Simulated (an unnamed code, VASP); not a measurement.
**LiF (Fm-3m): VASP beside the unnamed code**

Aim: how closely do two programs agree when they are given the same cell, functional and k mesh? The cell is taken from a series of runs on this material, whose earlier steps may have relaxed, scaled, displaced or heated it; both programs get it as it stands.

Calculated with the unnamed code; plane waves, with VASP 6.6.1 beside it; HSE06 form with 30 % exact exchange.

**1. Set-up**

The structure is cubic, space group Fm-3m (No. 225). The conventional cell has a = 4.008 Å, b = 4.008 Å, c = 4.008 Å, α = 90.00°, β = 90.00°, γ = 90.00°. Nearest to Li lie 6 F at 2.00 Å. F has 6 Li at 2.00 Å nearest. Farther neighbours and most contacts between anions are not listed.

**2. VASP: single point, HSE06 form with 30 % exact exchange**

With cell and atoms fixed, the geometry can't cause a difference; cores, projectors, grids and the points listed under the comparison can.

Lines of VASP's logs that name or quote its potential files are left out.

The run reads the wave functions of an earlier VASP run, which isn't shown here.

INCAR reads:

```
SYSTEM = LiF
PREC = Accurate
ENCUT = 650
EDIFF = 1E-06
NELM = 100
ISMEAR = 0
SIGMA = 0.01
LREAL = .FALSE.
ALGO = Normal
LHFCALC = .TRUE.
AEXX = 0.3
GGA = PE
HFSCREEN = 0.208
LASPH = .TRUE.
NBANDS = 11
PRECFOCK = Fast
LORBIT = 11
LWAVE = .FALSE.
LCHARG = .FALSE.
ISIF = 2
```

POSCAR reads:

```
LiF
1.0
    0.0000000000      2.0040701825      2.0040701825
    2.0040701825      0.0000000000      2.0040701825
    2.0040701825      2.0040701825      0.0000000000
Li F
1 1
Direct
    0.0000000000      0.0000000000      0.0000000000
    0.5000000000      0.5000000000      0.5000000000
```

KPOINTS reads:

```
Automatic mesh
0
Gamma
4 4 4
0 0 0
```

PAW data sets: Li_sv and F (PBE family, release 64).

Run with:

```console
$ export OMP_NUM_THREADS=3
$ mpirun -np 1 vasp_std
```

Numbers of over 12 decimals in the logs are rounded to 6 here.

The program printed:

```text
[banner, memory and clock lines left out]
running    1 mpi-ranks, on    1 nodes
 distrk:  each k-point on    1 cores,    1 groups
 distr:  one band on    1 cores,    1 groups
 Offloading initialized ...    1 GPUs detected
 POSCAR found type information on POSCAR LiF
 POSCAR found :  2 types and       2 ions
 LDA part: xc-table for (Slater+PW92), standard interpolation
 found WAVECAR, reading the header
 POSCAR, INCAR and KPOINTS ok, starting setup
 FFT: planning ... GRIDC
 FFT: planning ... GRID_SOFT
 FFT: planning ... GRID
 reading WAVECAR
 the WAVECAR file was read successfully
 initial charge from wavefunction
 entering main loop
       N       E                     dE             d eps       ncg     rms          rms(c)
DAV:   1    -0.117524945087E+02   -0.11752E+02   -0.42775E-01   179   0.587E+00    0.384E-01
DAV:   2    -0.117522612842E+02    0.23322E-03   -0.80288E-03   197   0.103E+00    0.223E-01
DAV:   3    -0.117515580194E+02    0.70326E-03   -0.24810E-03   208   0.372E-01    0.153E-01
DAV:   4    -0.117514203412E+02    0.13768E-03   -0.11755E-04   203   0.918E-02    0.974E-02
DAV:   5    -0.117513453468E+02    0.74994E-04   -0.40593E-05   200   0.805E-02    0.527E-02
DAV:   6    -0.117513244966E+02    0.20850E-04   -0.12165E-05   222   0.445E-02    0.290E-02
DAV:   7    -0.117513178823E+02    0.66143E-05   -0.25541E-06   241   0.202E-02    0.171E-02
DAV:   8    -0.117513159741E+02    0.19081E-05   -0.11500E-06   213   0.119E-02    0.103E-02
DAV:   9    -0.117513155198E+02    0.45435E-06   -0.38244E-07   145   0.754E-03
   1 F= -.11751316E+02 E0= -.11751316E+02  d E =-.800861E-25
```

From OUTCAR (step 2):

```text
ion  position               nearest neighbor table
   1  0.000  0.000  0.000-   2 2.00   2 2.00   2 2.00   2 2.00   2 2.00   2 2.00
   2  0.500  0.500  0.500-   1 2.00   1 2.00   1 2.00   1 2.00   1 2.00   1 2.00

  LATTYP: Found a face centered cubic cell.
 ALAT       =     4.0081403650

 Subroutine GETGRP returns: Found 48 space group operations
 (whereof 48 operations were pure point group operations)

The static configuration has the point symmetry O_h .

 Found      8 irreducible k-points:

   k-points           NKPTS =      8   k-points in BZ     NKDIM =     64   number of bands    NBANDS=     11

   dimension x,y,z NGX =    24 NGY =   24 NGZ =   24
   dimension x,y,z NGXF=    48 NGYF=   48 NGZF=   48

   ENCUT  =  650.0 eV  47.77 Ry    6.91 a.u.   5.89  5.89  5.89*2*pi/ulx,y,z

   NELECT =      10.0000    total number of electrons

 k-points in reciprocal lattice and weights: Automatic mesh
   0.00000000  0.00000000  0.00000000       0.016
   0.25000000  0.00000000  0.00000000       0.125
   0.50000000  0.00000000  0.00000000       0.063
   0.25000000  0.25000000  0.00000000       0.094
   0.50000000  0.25000000  0.00000000       0.375
  -0.25000000  0.25000000  0.00000000       0.188
   0.50000000  0.50000000  0.00000000       0.047
  -0.25000000  0.50000000  0.25000000       0.094

  exchange ACFDT corr.  =         0.00000000  see jH, gK, PRB 81, 115126

 average (electrostatic) potential at core
       1 -54.2004       2 -68.1076

 E-fermi :  -2.9324

 k-point     1 :       0.0000    0.0000    0.0000
  band No.  band energies     occupation
      1     -46.3378      2.00000
      2     -24.9351      2.00000
      3      -3.0028      2.00000
      4      -3.0028      2.00000
      5      -3.0028      2.00000
      6       8.9920      0.00000
      7      24.3365      0.00000
      8      24.3365      0.00000
      9      24.3365      0.00000
     10      24.4968      0.00000
    ...

 k-point     2 :       0.2500    0.0000    0.0000
  band No.  band energies     occupation
      1     -46.3058      2.00000
      2     -24.7074      2.00000
      3      -4.4741      2.00000
      4      -3.1343      2.00000
      5      -3.1343      2.00000
      6      10.2955      0.00000
      7      18.1039      0.00000
      8      20.7451      0.00000
      9      20.7451      0.00000
     10      27.3309      0.00000
    ...

 k-point     3 :       0.5000    0.0000    0.0000
  band No.  band energies     occupation
      1     -46.2740      2.00000
      2     -24.4623      2.00000
      3      -5.7367      2.00000
      4      -3.2596      2.00000
      5      -3.2596      2.00000
      6      10.6649      0.00000
      7      17.1096      0.00000
      8      19.0194      0.00000
      9      19.0194      0.00000
     10      30.8751      0.00000
    ...

  Total       -0.1276367     -0.1276367     -0.1276367      0.0000000      0.0000000     -0.0000000
  in kB      -12.7033243    -12.7033243    -12.7033243      0.0000000      0.0000000     -0.0000000
  external PRESSURE =     -12.7033243 kB  Pullay stress =       0.0000000 kB

  energy-cutoff  :      650.00
  volume of cell :       16.10
      direct lattice vectors                 reciprocal lattice vectors
     0.000000000  2.004070183  2.004070183    -0.249492260  0.249492260  0.249492260
     2.004070183  0.000000000  2.004070183     0.249492260 -0.249492260  0.249492260
     2.004070183  2.004070183  0.000000000     0.249492260  0.249492260 -0.249492260

 POSITION                                       TOTAL-FORCE (eV/Angst)
 -----------------------------------------------------------------------------------
      0.00000      0.00000      0.00000         0.000000      0.000000      0.000000
      2.00407      2.00407      2.00407         0.000000     -0.000000     -0.000000
 -----------------------------------------------------------------------------------
    total drift:                               -0.000000     -0.000001     -0.000001

  FREE ENERGIE OF THE ION-ELECTRON SYSTEM (eV)
  ---------------------------------------------------
  free  energy   TOTEN  =       -11.7513155198 eV

  energy  without entropy=      -11.7513155198  energy(sigma->0) =      -11.75131552

 total charge
# of ion       s       p       d       tot
------------------------------------------
    1        2.015   0.051   0.000   2.066
    2        1.736   4.455   0.000   6.192
--------------------------------------------------
tot          3.751   4.507   0.000   8.258

[... 3 further parts left out ...]
```

The run ends at a pressure of -1.27 GPa.

**3. The unnamed code: single point, HSE06 form with 30 % exact exchange**

The unnamed code runs on its default PAW (the set named soft_2) files.

The same cell, functional and mesh now go to the unnamed code.

input.yaml reads:

```yaml
crystal:
  lattice:
    - [0.0, 2.0040701825, 2.0040701825]
    - [2.0040701825, 0.0, 2.0040701825]
    - [2.0040701825, 2.0040701825, 0.0]
  atoms:
    - { symbol: Li, position: [0.0, 0.0, 0.0] }
    - { symbol: F, position: [0.5, 0.5, 0.5] }
basis:
  ecutwfc: 420.0
  ecutrho_ratio: 4
  xc_grid: 2
  fft_grid_basis: typed
  precision: f64
kpoints:
  mp_grid: { grid: [4, 4, 4] }
  band_path: { path: [VBM, CBM], npoints: 1 }
hamiltonian:
  xc: { preset: hse06, exx: 0.3 }
  pseudopotentials: { kind: paw }
scf:
  max_iter: 60
  occupations: { method: fixed }
output:
  forces: true
checkpoint:
  write: "../host.hyb.run"
  compress: false
  write_wavefunctions: true
  write_every: 100000
```

Run with:

```console
$ dft run input.yaml --threads 32 --pin off --max-ram 84787MiB --backend cuda --events-out ev --progress --plain --runs-dir out --max-vram 78GiB
```

The program printed:

```text
exact exchange: scf.exx.singularity resolves to wigner_seitz, which cuts the screened interaction at the faces of the exchange supercell's Wigner-Seitz cell, so that each pair interacts once, at the shortest of its separations (the periodic images that this leaves out come, for a point-like exchange hole, to about 0.004 eV on a filled level). The cut falls within the interaction's reach, and what an exchange supercel
Engine: dft, aarch64-unknown-linux-gnu
Pseudopotentials: kind: paw
Pseudopotential: Li, paw, valence charge 3, recommended cutoff 420 eV (normal), Li.paw
Pseudopotential: F, paw, valence charge 7, recommended cutoff 420 eV (normal), F.paw
Functional definition: unnamed
  parameter a_1 = 0.3
  parameter omega_1 = 0.207870/angstrom
  exchange = pbe_x + (-a_1)*pbe_x_sr(omega_1) + a_1*exact_x_sr(omega_1)
  correlation = pbe_c
davidson cushion auto → on  (no smearing: the cushion is to keep the highest requested band from converging to the state above it; pin scf.eigensolver.cushion to override)
device memory: the entry about to start is reckoned to put 1.5 GiB on a device that reports 166.0 GiB free (of which the cap on the GPU budget leaves the run 78.0 GiB)
GPU FFT provider: cuFFT
GPU libraries: cuBLAS 13.8.1, cuFFT 12.4.0, cuSOLVER 12.3.2
Crystal: 2 atoms, lattice volume = 16.098 Å³
Basis set: ecut = 420 eV, 331 PW (Γ), exchange–correlation on 40×40×40 points (8 copies of the dense FFT grid, shifted against one another)
Bands: 9, of which v1, the nominal top of the filled ones, is band 5 counted from 1 (4 counted from 0)
Symmetry: 48 space group operations
Space group: Fm-3m (ITA 225), of the structure as read, at distance tolerance 2.5e-5 Å
k-points: 8 of 64
Non-local potential: Li, projectors of the file, l = 0: 3, l = 1: 2, l = 2: 1
Non-local potential: F, projectors of the file, l = 0: 2, l = 1: 2, l = 2: 1
PAW form: soft (Blöchl's): semilocal exchange-correlation on the pseudo side does not see the compensation charge
PAW frozen core: F, regenerated for the run's functional, and the local potential with it (the file was generated under x = pbe(κ = 0.804, μ = 0.219515), c = pbe(β = 0.066725))
PAW one-centre angular grid: Li, 110 points (default); XC on 96 Gauss nodes
PAW one-centre angular grid: F, 110 points (default); XC on 64 Gauss nodes
Initial density: superposition of atomic densities (neutral atoms: chi_scale 0, normalization atom), corrected by the library's trained network
Initial wavefunctions: pseudopotential atomic-orbital guess
GPU buffer pool allocated for 8000 grid points (all kernels)
GPU transforms: local potential and band sums: pruned to the plane-wave sphere, on 18×20×20
Functional: x = pbe(κ = 0.804, μ = 0.219515), c = pbe(β = 0.066725), warm-up for x = pbe(κ = 0.804, μ = 0.219515) + 0.3 (exact − pbe) at short range (hse, ω = 0.207870 Å⁻¹), c = pbe(β = 0.066725)
SCF iter   1: F=—  HF=-1016.161207 eV  |Δ(HF+E_count)|=         —  Δρ=7.39e-4  dr2=3.76e-5  Hψ=535
preconditioner: auto → none  [insulator: Δε(μ)=9.205 eV  Ē_g=22.867 eV  n_scr=0 (ndim 8)  ℏωp=26.2 eV  f_vac=0.000]
SCF iter   2: F=-1016.161361 eV  HF=-1016.161321 eV  |Δ(HF+E_count)|=   1.14e-4  Δρ=3.83e-4  dr2=6.71e-6  Hψ=253
SCF 1 stopped early in 2 iterations: F = -1016.161361 eV  dr2 = 6.71e-6
  greatest PAW one-centre occupation: 1.000 electrons in one spin orbital (limit 2), on the Li atom at site 0 (counted from 0), in its partial waves of l = 0
device memory: the entry about to start is reckoned to put 1.7 GiB on a device that reports 166.0 GiB free (of which the cap on the GPU budget leaves the run 78.0 GiB)
GPU FFT provider: cuFFT
GPU libraries: cuBLAS 13.8.1, cuFFT 12.4.0, cuSOLVER 12.3.2
Initial density: handed on by an earlier stage of this run
Initial wavefunctions: those handed on with the density
GPU buffer pool allocated for 8000 grid points (all kernels)
GPU transforms: local potential and band sums: pruned to the plane-wave sphere, on 18×20×20
Functional: x = pbe(κ = 0.804, μ = 0.219515) + 0.3 (exact − pbe) at short range (hse, ω = 0.207870 Å⁻¹), c = pbe(β = 0.066725)
Exchange kernel: α = 0.3000, screened, ω = 0.2079 Å⁻¹, Wigner–Seitz truncation, v(0) = 923.9001 eV·Å³, q-mesh 4×4×4, nearest image of the exchange supercell L = 11.34 Å, pair-density grid 12×12×12, without the augmentation charges, whose exchange is taken in its separable form by FFT convolution over the k-point mesh (sized by the pseudopotential files, 16×16×16 at the most), smooth part of the exact exchange by dens
Frozen-core exchange: fock
SCF iter   1: F=—  HF=-1016.116540 eV  |Δ(HF+E_count)|=         —  Δρ=9.58e-3  dr2=1.41e-2  Hψ=342
preconditioner: auto → none  [insulator: Δε(μ)=12.076 eV  Ē_g=26.549 eV  n_scr=0 (ndim 8)  ℏωp=26.2 eV  f_vac=0.000]
SCF iter   2: F=—  HF=-1016.112663 eV  |Δ(HF+E_count)|=   3.88e-3  Δρ=5.88e-3  dr2=1.77e-3  Hψ=297
SCF iter   3: F=—  HF=-1016.116043 eV  |Δ(HF+E_count)|=   3.38e-3  Δρ=2.47e-3  dr2=6.71e-4  Hψ=244
SCF iter   4: F=—  HF=-1016.115842 eV  |Δ(HF+E_count)|=   2.00e-4  Δρ=6.91e-4  dr2=6.14e-5  Hψ=219
SCF iter   5: F=—  HF=-1016.115894 eV  |Δ(HF+E_count)|=   5.20e-5  Δρ=4.13e-4  dr2=2.15e-5  Hψ=188
iter 6 solved again at ethr=2.11e-10 eV; its pass at ethr=1.78e-7 eV (dr2=2.11e-8 eV) is discarded
SCF iter   6: F=-1016.115889 eV  HF=-1016.115889 eV  |Δ(HF+E_count)|=   5.91e-6  Δρ=2.54e-5  dr2=3.93e-8  Hψ=452
SCF 2 converged in 6 iterations: F = -1016.115889 eV  dr2 = 3.93e-8
  greatest PAW one-centre occupation: 0.999 electrons in one spin orbital (limit 2), on the Li atom at site 0 (counted from 0), in its partial waves of l = 0
hybrid outer 1: dexx = +4.292e-3 eV, tail = 7.60e-6 eV
GPU FFT provider: cuFFT
GPU libraries: cuBLAS 13.8.1, cuFFT 12.4.0, cuSOLVER 12.3.2
GPU buffer pool allocated for 8000 grid points (all kernels)
GPU transforms: local potential and band sums: pruned to the plane-wave sphere, on 18×20×20
Exchange kernel: α = 0.3000, screened, ω = 0.2079 Å⁻¹, Wigner–Seitz truncation, v(0) = 923.9001 eV·Å³, q-mesh 4×4×4, nearest image of the exchange supercell L = 11.34 Å, pair-density grid 12×12×12, without the augmentation charges, whose exchange is taken in its separable form by FFT convolution over the k-point mesh (sized by the pseudopotential files, 16×16×16 at the most), smooth part of the exact exchange by dens
Frozen-core exchange: fock
SCF iter   1: F=—  HF=-1016.116061 eV  |Δ(HF+E_count)|=         —  Δρ=5.93e-5  dr2=3.82e-7  Hψ=188
preconditioner: auto → none  [insulator: Δε(μ)=12.013 eV  Ē_g=26.449 eV  n_scr=0 (ndim 8)  ℏωp=26.2 eV  f_vac=0.000]
SCF iter   2: F=-1016.116061 eV  HF=-1016.116061 eV  |Δ(HF+E_count)|=   2.80e-8  Δρ=8.87e-6  dr2=1.29e-8  Hψ=213
SCF 3 converged in 2 iterations: F = -1016.116061 eV  dr2 = 1.29e-8
  Residual-converged pass: ⟨swp⟩=2.5  Hψ=150  notcnv=0  max |occ|·‖R‖ = 6.5e-6 eV (tolerance 6.7e-6 eV)  dr2=1.30e-8  dr2_onsite=8.46e-9  max |Δocc| = 0.0e0
hybrid outer 2: dexx = +1.259e-7 eV, tail = 4.65e-8 eV, Δε = 1.43e-3 eV (about 1.27e-4 eV left of the loop's levels)
device memory: the entry about to start is reckoned to put 0.3 GiB on a device that reports 166.0 GiB free (of which the cap on the GPU budget leaves the run 78.0 GiB)
NSCF: frozen V_eff on 16 k-points, pencils in batches of 32, up to order 44
device memory: the entry about to start is reckoned to put 0.3 GiB on a device that reports 166.1 GiB free (of which the cap on the GPU budget leaves the run 78.0 GiB)
NSCF: frozen V_eff on 16 k-points, pencils in batches of 32, up to order 44
device memory: the entry about to start is reckoned to put 0.2 GiB on a device that reports 166.1 GiB free (of which the cap on the GPU budget leaves the run 78.0 GiB)
NSCF: frozen V_eff on 15 k-points
device memory: the entry about to start is reckoned to put 0.2 GiB on a device that reports 166.1 GiB free (of which the cap on the GPU budget leaves the run 78.0 GiB)
NSCF: frozen V_eff on 2 k-points
device memory: the entry about to start is reckoned to put 0.2 GiB on a device that reports 166.1 GiB free (of which the cap on the GPU budget leaves the run 78.0 GiB)
NSCF: frozen V_eff on 8 k-points
device memory: the entry about to start is reckoned to put 0.2 GiB on a device that reports 166.3 GiB free (of which the cap on the GPU budget leaves the run 78.0 GiB)
NSCF: frozen V_eff on 8 k-points
device memory: the entry about to start is reckoned to put 0.2 GiB on a device that reports 166.3 GiB free (of which the cap on the GPU budget leaves the run 78.0 GiB)
NSCF: frozen V_eff on 6 k-points
device memory: the entry about to start is reckoned to put 0.2 GiB on a device that reports 166.3 GiB free (of which the cap on the GPU budget leaves the run 78.0 GiB)
NSCF: frozen V_eff on 4 k-points
device memory: the entry about to start is reckoned to put 0.2 GiB on a device that reports 166.0 GiB free (of which the cap on the GPU budget leaves the run 78.0 GiB)
NSCF: frozen V_eff on 6 k-points
device memory: the entry about to start is reckoned to put 0.2 GiB on a device that reports 166.0 GiB free (of which the cap on the GPU budget leaves the run 78.0 GiB)
NSCF: frozen V_eff on 6 k-points
device memory: the entry about to start is reckoned to put 0.2 GiB on a device that reports 166.1 GiB free (of which the cap on the GPU budget leaves the run 78.0 GiB)
NSCF: frozen V_eff on 4 k-points
device memory: the entry about to start is reckoned to put 0.2 GiB on a device that reports 166.1 GiB free (of which the cap on the GPU budget leaves the run 78.0 GiB)
NSCF: frozen V_eff on 2 k-points
device memory: the entry about to start is reckoned to put 0.2 GiB on a device that reports 166.0 GiB free (of which the cap on the GPU budget leaves the run 78.0 GiB)
NSCF: frozen V_eff on 2 k-points
hybrid SCF converged: 2 outer / 8 inner (+2 warm-up), last move |dexx| = 1.26e-7 eV, tail = 4.65e-8 eV
Stability not checked: this state was not tested for a lower state beside it, because the functional holds exact exchange (a hybrid, or Hartree-Fock), whose exchange loop this test does not read (fock_operator; see scf.lower_state_search)
Free energy (F): -1016.116061 eV
Frozen-core exchange: fock
Harris-Foulkes:  -1016.116061 eV  (|F-HF|=3.76e-9)
Internal energy: -1016.116061 eV  (E = F + TS)
E sigma→0 (E₀):  -1016.116061 eV
Fermi energy:    -0.956047 eV
--- Per-component energies (eV) ---
  E_band       = -146.459635
  E_kinetic    = 233.064368
  E_local      = -638.437037  (includes V_loc(G=0)·N_el)
  E_nonlocal   = 38.742474
  E_hartree    = 224.562197
  E_xc         = -70.119752
  E_vxc        = -88.979231  (∫ρ·V_xc dr)
  E_exx        = -46.134493  (= α·E_x^exact, valence–valence)
  E_paw        = -197.869512  (= ΣΔE_a)
  E_vpaw       = -47.707064  (= ΣTr[D̂ρ^β])
  E_aug_tail   = 0.002135  (compensation charges beyond the density's cutoff)
  E_ewald      = -559.890166
  E_core_change = -0.036275  (= ΣΔE_core)
  E_smearing   = -0.000000  (= −TS)
  E_closure    = 0.000000  (closes the sum)
  Σ components = -1016.116061   (vs F -1016.116061, Δ=-1.14e-13)
--- Forces (eV/Å), atoms counted from 1 ---
  atom   1  Li    -0.00000000     0.00000000    -0.00000000
  atom   2  F      0.00000000    -0.00000000     0.00000000
  max |Σ_I F_I| component: 1.74e-29 eV/Å
--- Band table (eV; the first three rows and the last of 8) ---
  k-point 0: bands = ["-44.2700", "-22.8819", "-0.9560", "-0.9560", "-0.9560", "11.0566", "26.5064"]
  k-point 1: bands = ["-44.2383", "-22.6585", "-2.4211", "-1.0868", "-1.0868", "12.3614", "20.1591"]
  k-point 2: bands = ["-44.2065", "-22.4182", "-3.6795", "-1.2113", "-1.2113", "12.7381", "19.1479"]
  k-point 7: bands = ["-44.1881", "-22.1635", "-3.1739", "-3.1739", "-1.8289", "17.2572", "17.2572"]
  guard bands above this table: 2 of the run's 9 bands. The solve was not asked for them (output.publish_guard_bands: true or output.eigenvalues: true publishes all)
```

Elapsed: 7.7 s, on 1 × NVIDIA GB200 (shared by up to 2 runs) with 32 threads of Arm Neoverse V2, shared host; peak memory 1 GiB.

**4. Differences**

Known differences besides the potentials themselves: exact exchange at q = 0 is treated differently, which shows on coarse meshes; VASP keeps PBE cores, the unnamed code makes them for the functional; fixed occupations in the unnamed code, narrow Gaussian smearing in VASP; the cutoff is 420 eV in the unnamed code and 650 eV in VASP; VASP takes a coarser grid for exact exchange (PRECFOCK = Fast). Total energies have different zeros and are not compared.

Compared:

| quantity | unnamed code | VASP | difference |
| --- | --- | --- | --- |
| gap on the k mesh (eV) | 12.013 | 11.995 | +0.018 |

A gap on the mesh is an upper bound, since the band edges may lie between its points.

**5. What came out**

```json
{
  "difference in gap on the k mesh (single point, HSE06 form with 30 % exact exchange)": "0.018 eV"
}
```

The difference in gap on the k mesh is 0.018 eV (single point, HSE06 form with 30 % exact exchange), within the 0.08 eV picked in this series as the mark of a large difference. Such differences can come from data sets, numerical settings and the points named under the comparisons, not from the functional's error against experiment.

[Lines on the potential files, build, host, timing and source positions are cut from VASP's logs without a mark.]

[Logs are printed without paths, hosts, clocks, repeated set-up lines and the standing remarks that a program may print on its own settings, such as how far it seeks lower states.]

[Hosts, paths, dates, database ids (printed as entryN), source tags and the programs' standing remarks are cut or masked in the printed files.]

[VASP runs that did not converge can be left out without a line of their own.]
